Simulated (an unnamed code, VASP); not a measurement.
# Rh (fcc) in two plane-wave programs, part 2 of 2

Wanted: the spread between two codes on one cell, functional and k mesh. The cell is taken from a series of runs on this material, whose earlier steps may have relaxed, scaled, displaced or heated it; both programs get it as it stands.

VASP 6.6.1 and the unnamed code.

So far: The starting structure; VASP: single point, PBE0.

### 3. The unnamed code: single point, PBE0

Level of this step: the unnamed code beside VASP: Kohn-Sham DFT, plane waves, PBE0 (unnamed code).

The unnamed code runs on its PAW soft_1 files.

The same cell, functional, mesh and smearing now go to the unnamed code.

File input.yaml:

```yaml
crystal:
  lattice:
    - [0.0, 1.8900908561, 1.8900908561]
    - [1.8900908561, 0.0, 1.8900908561]
    - [1.8900908561, 1.8900908561, 0.0]
  atoms:
    - { symbol: Rh, position: [0.0, 0.0, 0.0] }
basis:
  ecutwfc: 420
  xc_grid: 2
hamiltonian:
  xc: pbe0
  pseudopotentials: { kind: paw, paw: { folder: soft_1 } }
kpoints:
  mp_grid: { grid: [10, 10, 10] }
scf:
  occupations: { method: fermi_dirac, width: 0.05 }
  max_iter: 150
output:
  forces: true
  stress: true
checkpoint:
  write: "../Rh.pbe0.run"
  compress: false
  write_wavefunctions: false
  write_every: 100000
```

Launch:

```bash
$ dft run input.yaml --threads 4 --pin off --max-ram 13189MiB --backend cpu --events-out ev --progress --plain --runs-dir out
```

Numbers of over 12 decimals in the logs are rounded to 6 here.

The program printed:

```text
Warning: output.stress: scf.convergence.dr2_threshold = 1e-7 eV (the SCF's general default) is looser than the 1e-10 eV advised for a printed stress (1e-10 eV for each atom of the cell: 1). What an SCF threshold leaves in a stress goes as its square root, and in the free energy as the threshold itself, and one threshold admits the most on a small cell: [figures from the program's tests cut] Set scf.convergence.dr2_threshold to 1e-10 eV or tighter. The threshold is an SCF's pass mark: one that does not reach it within its budget of iterations ends unconverged, or closes short of it on a stop that the run arms, and scf.convergence.dr2_threshold's page says what that costs each kind of run
Warning: output.stress: scf.exx.energy_threshold = 1e-6 eV is looser than the 1e-8 eV advised for a stress under a hybrid functional (1e-8 eV for each atom of the cell: 1). Every SCF of the exchange loop can meet its threshold on dr2 while the loop round them stops early: no threshold on dr2 bounds what that leaves in the stress. Set scf.exx.energy_threshold to 1e-8 eV or tighter. The threshold is the loop's pass mark: a loop that does not reach it within its budget of cycles ends unconverged, and scf.exx.energy_threshold's page has the law
Engine: dft, aarch64-unknown-linux-gnu
Pseudopotentials: kind: paw
Pseudopotential: Rh, paw, valence charge 17, recommended cutoff 420 eV (normal), soft_1/Rh.paw
Functional definition: PBE0
  parameter a = 0.25
  parameter kappa = 0.804
  parameter beta = 0.066725
  exchange = (1 - a)*pbe_x(kappa = kappa, mu = beta*pi^2/3) + a*exact_x
  correlation = pbe_c(beta = beta)
Crystal: 1 atoms, lattice volume = 13.504 Å³
Basis set: ecut = 420 eV, 259 PW (Γ), exchange–correlation on 36×36×36 points (8 copies of the dense FFT grid, shifted against one another)
Bands: 13, of which v1, the nominal top of the filled ones, is band 9 counted from 1 (8 counted from 0)
Symmetry: 48 space group operations
Space group: Fm-3m (ITA 225), of the structure as read, at distance tolerance 2.4e-5 Å
k-points: 47 of 1000
Non-local potential: Rh, projectors of the file, l = 0: 3, l = 1: 2, l = 2: 2, l = 3: 1
PAW form: soft (Blöchl's): semilocal exchange-correlation on the pseudo side does not see the compensation charge
PAW frozen core: Rh, regenerated for the run's functional, and the local potential with it (the file was generated under x = pbe(κ = 0.804, μ = 0.219515), c = pbe(β = 0.066725))
PAW one-centre angular grid: Rh, 590 points (default); XC on 64 Gauss nodes
Initial density: superposition of atomic densities (chi_scale 0.1, normalization cell)
Initial wavefunctions: pseudopotential atomic-orbital guess
Functional: x = pbe(κ = 0.804, μ = 0.219515), c = pbe(β = 0.066725), warm-up for x = 0.75 pbe(κ = 0.804, μ = 0.219515) + 0.25 exact, c = pbe(β = 0.066725)
SCF iter   1: F=—  HF=-6403.398568 eV  |F-HF|=—  |Δ(HF+E_count)|=         —  Δρ=1.13e-1  dr2=1.58e0  ethr=1.00e-1  ⟨swp⟩=5.1  Hψ=1797  notcnv=0
preconditioner: auto → none  [metal: Δε(μ)=0.084 eV  Ē_g=14.009 eV  σ=0.050 eV  W_gap=0.36  n_scr=0 (ndim 8)  ℏωp=30.3 eV  f_vac=0.000  D(μ)=1.32/eV (n_scr^D=14)]
iter 2 solved again at ethr=7.33e-4 eV; its pass at ethr=9.29e-3 eV (dr2=1.25e-1 eV) is discarded
SCF iter   2: F=—  HF=-6402.973013 eV  |F-HF|=—  |Δ(HF+E_count)|=   4.26e-1  Δρ=4.16e-2  dr2=1.26e-1  ethr=7.33e-4  ⟨swp⟩=2.0  Hψ=2756  notcnv=0
SCF iter   3: F=—  HF=-6402.933965 eV  |F-HF|=—  |Δ(HF+E_count)|=   3.90e-2  Δρ=1.47e-2  dr2=8.28e-3  ethr=7.33e-4  ⟨swp⟩=3.0  Hψ=1408  notcnv=0
SCF iter   4: F=—  HF=-6402.933531 eV  |F-HF|=—  |Δ(HF+E_count)|=   4.35e-4  Δρ=7.29e-4  dr2=2.24e-5  ethr=4.87e-5  ⟨swp⟩=2.3  Hψ=1081  notcnv=0
SCF iter   5: F=—  HF=-6402.933548 eV  |F-HF|=—  |Δ(HF+E_count)|=   1.72e-5  Δρ=7.50e-5  dr2=1.89e-7  ethr=1.32e-7  ⟨swp⟩=3.0  Hψ=1418  notcnv=0
SCF iter   6: F=—  HF=-6402.933548 eV  |F-HF|=—  |Δ(HF+E_count)|=   9.96e-8  Δρ=6.55e-6  dr2=3.60e-9  ethr=1.11e-9  ⟨swp⟩=3.0  Hψ=1453  notcnv=0
SCF iter   7: F=-6402.933548 eV  HF=-6402.933548 eV  |F-HF|=1.46e-11  |Δ(HF+E_count)|=   1.00e-9  Δρ=6.22e-7  dr2=2.33e-11  ethr=2.12e-11  ⟨swp⟩=3.0  Hψ=1190  notcnv=0  defer=1
SCF 1 converged in 7 iterations: F = -6402.933548 eV  dr2 = 2.33e-11
  greatest PAW one-centre occupation: 1.000 electrons in one spin orbital (limit 2), on the Rh atom at site 0 (counted from 0), in its partial waves of l = 0
Initial density: handed on by an earlier stage of this run
Initial wavefunctions: those handed on with the density
Functional: x = 0.75 pbe(κ = 0.804, μ = 0.219515) + 0.25 exact, c = pbe(β = 0.066725)
Frozen-core exchange: fock
[...]
SCF iter   4: F=—  HF=-6404.102117 eV  |F-HF|=—  |Δ(HF+E_count)|=   6.40e-5  Δρ=4.80e-5  dr2=1.16e-7  ethr=7.91e-7  ⟨swp⟩=2.1  Hψ=1030  notcnv=0
SCF iter   5: F=-6404.102117 eV  HF=-6404.102117 eV  |F-HF|=2.23e-8  |Δ(HF+E_count)|=   2.24e-7  Δρ=1.86e-5  dr2=3.55e-8  ethr=6.80e-10  ⟨swp⟩=4.0  Hψ=1975  notcnv=0
SCF 2 converged in 5 iterations: F = -6404.102117 eV  dr2 = 3.55e-8
  greatest PAW one-centre occupation: 1.001 electrons in one spin orbital (limit 2), on the Rh atom at site 0 (counted from 0), in its partial waves of l = 0
hybrid outer 1: dexx = +1.524e-2 eV, tail = 2.89e-2 eV
Frozen-core exchange: fock
[...]
SCF 4 converged in 4 iterations: F = -6404.145349 eV  dr2 = 5.47e-10
  Residual-converged pass: ⟨swp⟩=3.0  Hψ=1177  notcnv=0  max |occ|·‖R‖ = 2.4e-6 eV (tolerance 2.4e-6 eV)  dr2=5.81e-10  dr2_onsite=5.06e-11  max |Δocc| = 4.9e-12
hybrid outer 3: dexx = +2.007e-3 eV, tail = 3.08e-2 eV, Δε = 3.06e-1 eV (about 2.47e-1 eV left of the loop's levels), ΔF = 7.40e-32 eV/Å (tail 6.96e-31)
Frozen-core exchange: fock
[...]
preconditioner: auto → none  [insulator: Δε(μ)=0.333 eV  Ē_g=16.612 eV  σ=0.050 eV  W_gap=0.82  n_scr=0 (ndim 8)  ℏωp=30.3 eV  f_vac=0.000  D(μ)=0.07/eV (n_scr^D=0)]
[...]
SCF 5 converged in 3 iterations: F = -6404.148037 eV  dr2 = 1.43e-9
  Residual-converged pass: ⟨swp⟩=2.0  Hψ=911  notcnv=0  max |occ|·‖R‖ = 2.4e-6 eV (tolerance 2.4e-6 eV)  dr2=1.43e-9  dr2_onsite=2.36e-10  max |Δocc| = 2.9e-13
hybrid outer 4: dexx = +3.405e-4 eV, tail = 5.02e-4 eV, Δε = 2.57e-1 eV (about 2.57e-1 eV left of the loop's levels), ΔF = 1.19e-30 eV/Å (tail 8.74e-30)
Frozen-core exchange: fock
[...]
preconditioner: auto → none  [insulator: Δε(μ)=0.382 eV  Ē_g=16.614 eV  σ=0.050 eV  W_gap=0.92  n_scr=0 (ndim 8)  ℏωp=30.3 eV  f_vac=0.000  D(μ)=0.08/eV (n_scr^D=0)]
[...]
SCF 6 stopped early in 3 iterations: F = -6404.148731 eV  dr2 = 1.04e-5
hybrid outer 5: dexx = +2.085e-4 eV, tail = 9.93e-4 eV, Δε = 1.49e-1 eV (about 1.14e-1 eV left of the loop's levels)
Frozen-core exchange: fock
SCF iter   1: F=—  HF=-6404.148530 eV  |F-HF|=—  |Δ(HF+E_count)|=         —  Δρ=1.93e-4  dr2=7.49e-6  ethr=6.75e-7  ⟨swp⟩=2.0  Hψ=1224  notcnv=0
preconditioner: auto → none  [insulator: Δε(μ)=0.339 eV  Ē_g=16.613 eV  σ=0.050 eV  W_gap=0.91  n_scr=0 (ndim 8)  ℏωp=30.3 eV  f_vac=0.000  D(μ)=0.08/eV (n_scr^D=0)]
SCF iter   2: F=—  HF=-6404.148529 eV  |F-HF|=—  |Δ(HF+E_count)|=   4.10e-7  Δρ=2.21e-5  dr2=6.56e-6  ethr=5.24e-9  ⟨swp⟩=2.3  Hψ=1031  notcnv=0
SCF iter   3: F=—  HF=-6404.148753 eV  |F-HF|=—  |Δ(HF+E_count)|=   2.23e-4  Δρ=6.37e-5  dr2=3.37e-7  ethr=1.21e-10  ⟨swp⟩=4.1  Hψ=1708  notcnv=0
SCF iter   4: F=—  HF=-6404.148753 eV  |F-HF|=—  |Δ(HF+E_count)|=   7.91e-8  Δρ=3.74e-6  dr2=1.37e-7  ethr=1.21e-10  ⟨swp⟩=3.0  Hψ=1423  notcnv=0
SCF iter   5: F=—  HF=-6404.148753 eV  |F-HF|=—  |Δ(HF+E_count)|=   5.84e-7  Δρ=2.20e-5  dr2=3.69e-8  ethr=4.38e-12  ⟨swp⟩=4.0  Hψ=1777  notcnv=0
SCF iter   6: F=—  HF=-6404.148753 eV  |F-HF|=—  |Δ(HF+E_count)|=   7.12e-9  Δρ=4.47e-7  dr2=1.89e-8  ethr=4.38e-12  ⟨swp⟩=3.1  Hψ=1429  notcnv=0
Mixer restart at iter 6: flushing history
SCF iter   7: F=-6404.148753 eV  HF=-6404.148753 eV  |F-HF|=1.13e-9  |Δ(HF+E_count)|=   5.97e-8  Δρ=8.91e-6  dr2=5.50e-9  ethr=1.00e-12  ⟨swp⟩=4.0  Hψ=1537  notcnv=0
SCF 7 converged in 7 iterations: F = -6404.148753 eV  dr2 = 5.50e-9
  Residual-converged pass: ⟨swp⟩=1.8  Hψ=723  notcnv=0  max |occ|·‖R‖ = 2.4e-6 eV (tolerance 2.4e-6 eV)  dr2=5.50e-9  dr2_onsite=5.07e-10  max |Δocc| = 7.0e-14
hybrid outer 6: dexx = +5.245e-6 eV, tail = 1.85e-7 eV, Δε = 1.96e-2 eV (about 3.48e-3 eV left of the loop's levels)
Frozen-core exchange: fock
SCF iter   1: F=—  HF=-6404.148753 eV  |F-HF|=—  |Δ(HF+E_count)|=         —  Δρ=1.25e-5  dr2=3.77e-9  ethr=7.84e-10  ⟨swp⟩=3.1  Hψ=1355  notcnv=0
preconditioner: auto → none  [insulator: Δε(μ)=0.334 eV  Ē_g=16.615 eV  σ=0.050 eV  W_gap=0.90  n_scr=0 (ndim 8)  ℏωp=30.3 eV  f_vac=0.000  D(μ)=0.08/eV (n_scr^D=0)]
SCF iter   2: F=-6404.148753 eV  HF=-6404.148753 eV  |F-HF|=5.48e-10  |Δ(HF+E_count)|=  3.77e-10  Δρ=6.91e-6  dr2=9.92e-10  ethr=2.01e-11  ⟨swp⟩=2.3  Hψ=1036  notcnv=0  defer=1
SCF 8 converged in 2 iterations: F = -6404.148753 eV  dr2 = 9.92e-10
  Residual-converged pass: ⟨swp⟩=2.2  Hψ=1022  notcnv=0  max |occ|·‖R‖ = 2.4e-6 eV (tolerance 2.4e-6 eV)  dr2=9.88e-10  dr2_onsite=2.98e-10  max |Δocc| = 1.5e-13
hybrid outer 7: dexx = +1.560e-9 eV, tail = 2.65e-9 eV, Δε = 8.29e-5 eV (about 6.78e-5 eV left of the loop's levels), ΔF = 3.44e-30 eV/Å (tail 1.40e-30)
hybrid SCF converged: 7 outer / 29 inner (+7 warm-up), last move |dexx| = 1.56e-9 eV, tail = 2.65e-9 eV
Stability not checked: this state was not tested for a lower state beside it, because the functional holds exact exchange (a hybrid, or Hartree-Fock), whose exchange loop this test does not read (fock_operator; see scf.lower_state_search)
Free energy (F): -6404.148753 eV
Frozen-core exchange: fock
Harris-Foulkes:  -6404.148753 eV  (|F-HF|=5.48e-10)
Internal energy: -6404.148001 eV  (E = F + TS)
E sigma→0 (E₀):  -6404.148377 eV
Entropy (-TS):   -0.000752 eV (-0.752 meV/atom)
Fermi energy:    22.319323 eV
--- Per-component energies (eV) ---
  E_band       = -124.748114
  E_kinetic    = 538.696871
  E_local      = -1447.166716  (includes V_loc(G=0)·N_el)
  E_nonlocal   = 297.015387
  E_hartree    = 537.835978
  E_xc         = -156.099436
  E_vxc        = -195.684091  (∫ρ·V_xc dr)
  E_exx        = -69.166022  (= α·E_x^exact, valence–valence)
  E_paw        = -3581.070736  (= ΣΔE_a)
  E_vpaw       = -254.949595  (= ΣTr[D̂ρ^β])
  E_aug_tail   = 0.000036  (compensation charges beyond the density's cutoff)
  E_ewald      = -2523.673954
  E_core_change = -0.519409  (= ΣΔE_core)
  E_smearing   = -0.000752  (= −TS)
  E_closure    = -0.000000  (closes the sum)
  Σ components = -6404.148753   (vs F -6404.148753, Δ=-9.09e-13)
--- Forces (eV/Å), atoms counted from 1 ---
  atom   1  Rh     0.00000000    -0.00000000     0.00000000
  max |Σ_I F_I| component: 3.42e-30 eV/Å
--- Stress (GPa, compression-positive) ---
       -0.368418      -0.000000       0.000000
        0.000000      -0.368418      -0.000000
       -0.000000       0.000000      -0.368418
  P = ⅓ Tr σ = -0.3684 GPa (-3.684 kbar)
--- Band table (eV; the first three rows and the last of 47) ---
  k-point 0: bands = [... 5 lower, 18.3248, 18.3248, 18.3248, 20.3050, 20.3050, 39.7740]
  k-point 1: bands = [... 5 lower, 18.1554, 18.5074, 18.5074, 20.2447, 20.2447, 40.3840]
  k-point 2: bands = [... 5 lower, 18.0422, 18.7099, 18.7099, 20.4416, 20.4416, 40.8336]
  k-point 46: bands = [... 5 lower, 16.7213, 18.7270, 20.4739, 24.3260, 32.3242, 35.1285]
  guard bands above this table: 2 of the run's 13 bands. The solve was not asked for them (output.publish_guard_bands: true or output.eigenvalues: true publishes all)
```

The job ended after 14 s (4 threads of Arm Neoverse V1, shared host; peak memory 1.3 GiB).

The column dr2 measures how far the density is from self-consistency, as an energy; F and HF (Harris–Foulkes) agree once it is small.

The run ends at a pressure of -0.37 GPa.

### 4. Comparison

Known differences besides the potentials themselves: exact exchange at q = 0 is treated differently, which shows on coarse meshes; VASP keeps PBE cores, the unnamed code makes them for the functional; the data sets hold 17 valence electrons in the unnamed code (on its PAW soft_1 files) and 15 in VASP; the cutoff is 420 eV in the unnamed code and 400 eV in VASP; VASP takes a coarser grid for exact exchange (PRECFOCK = Fast). Total energies have different zeros and are not compared.

Both answers:

| quantity | unnamed code | VASP | difference |
| --- | --- | --- | --- |
| pressure (GPa) | -0.37 | -1.23 | +0.86 |

### 5. What came out

| Property | Result |
| --- | --- |
| difference in pressure (single point, PBE0) | 0.86 GPa |

In words: The difference in pressure is 0.86 GPa (single point, PBE0), within the 1 GPa picked in this series as the mark of a large difference. The data sets hold unlike numbers of valence electrons (17 in the unnamed code and 15 in VASP), so part of the differences may come from the potentials. Such differences can come from data sets, numerical settings and the points named under the comparisons, not from the functional's error against experiment.

[Lines on the potential files, build, host, timing and source positions are cut from VASP's logs without a mark.]

[Logs are printed without paths, hosts, clocks, repeated set-up lines and the standing remarks that a program may print on its own settings, such as how far it seeks lower states.]

[Hosts, paths, dates, database ids (printed as entryN), source tags and the programs' standing remarks are cut or masked in the printed files.]

[VASP runs that did not converge can be left out without a line of their own.]
